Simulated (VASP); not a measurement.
Write the native input for VASP 6.6.1 that does the following.

```yaml
Task: single point
Functional: LDA
Potentials_or_basis: VASP PAW LDA potentials, release 64 (Cs_sv, Nb_sv, O)
Cutoff: 520 eV
k_mesh: 8 × 8 × 8
Occupations: gaussian, width 0.05 eV
Spin: no spin polarisation
Dipole_correction: no
Further_INCAR_settings: ALGO = Fast; EDIFF = 1e-07; NBANDS = 28
```

The structure of CsNbO3 lies in POSCAR:

```
CsNbO3
1.0
    3.9249850525      0.0000000000      0.0000000000
    0.0000000000      3.9249850525      0.0000000000
    0.0000000000      0.0000000000      4.7099820631
Cs Nb O
1 1 3
Direct
    0.0000000000      0.0000000000      0.0000000000
    0.5000000000      0.5000000000      0.5000000000
    0.0000000000      0.5000000000      0.5000000000
    0.5000000000      0.0000000000      0.5000000000
    0.5000000000      0.5000000000      0.0000000000
```

The cell comes from a database or a generator and needn't be the stable form of this composition.

The input as run:

INCAR

```
ALGO     = Fast           # electronic algorithm
EDIFF    = 1E-7           # SCF threshold, eV
ENCUT    = 520            # plane-wave cutoff, eV
GGA      = CA             # functional
ISIF     = 2              # what is computed and relaxed
ISMEAR   = 0              # smearing method
LASPH    = True           # aspherical terms in the spheres
LCHARG   = False          # write CHGCAR
LREAL    = False          # projectors in reciprocal space
LWAVE    = False          # write WAVECAR
NBANDS   = 28             # bands
NELM     = 100            # most SCF steps
PREC     = Accurate       # precision mode
SIGMA    = 0.05           # smearing width, eV
```

KPOINTS

```
k-points
0
Gamma
  8 8 8
```

Potentials or basis: VASP PAW LDA potentials, release 64 (Cs_sv, Nb_sv, O).

Command:

```bash
$ cat potpaw_LDA.64/Cs_sv/POTCAR potpaw_LDA.64/Nb_sv/POTCAR potpaw_LDA.64/O/POTCAR > POTCAR
$ mpirun -np 1 vasp_std > vasp.out
```

Results of the run:

```json
{
  "Pressure": "-3.9 GPa",
  "Band gap on the k mesh": "none (metal or under the smearing width)"
}
```

Run time: 6.1 min on 1 thread of Intel(R) Xeon(R) Platinum 8259CL CPU @ 2.50GHz (Skylake/Cascade Lake), with other jobs on the host, peak memory 0.26 GiB.
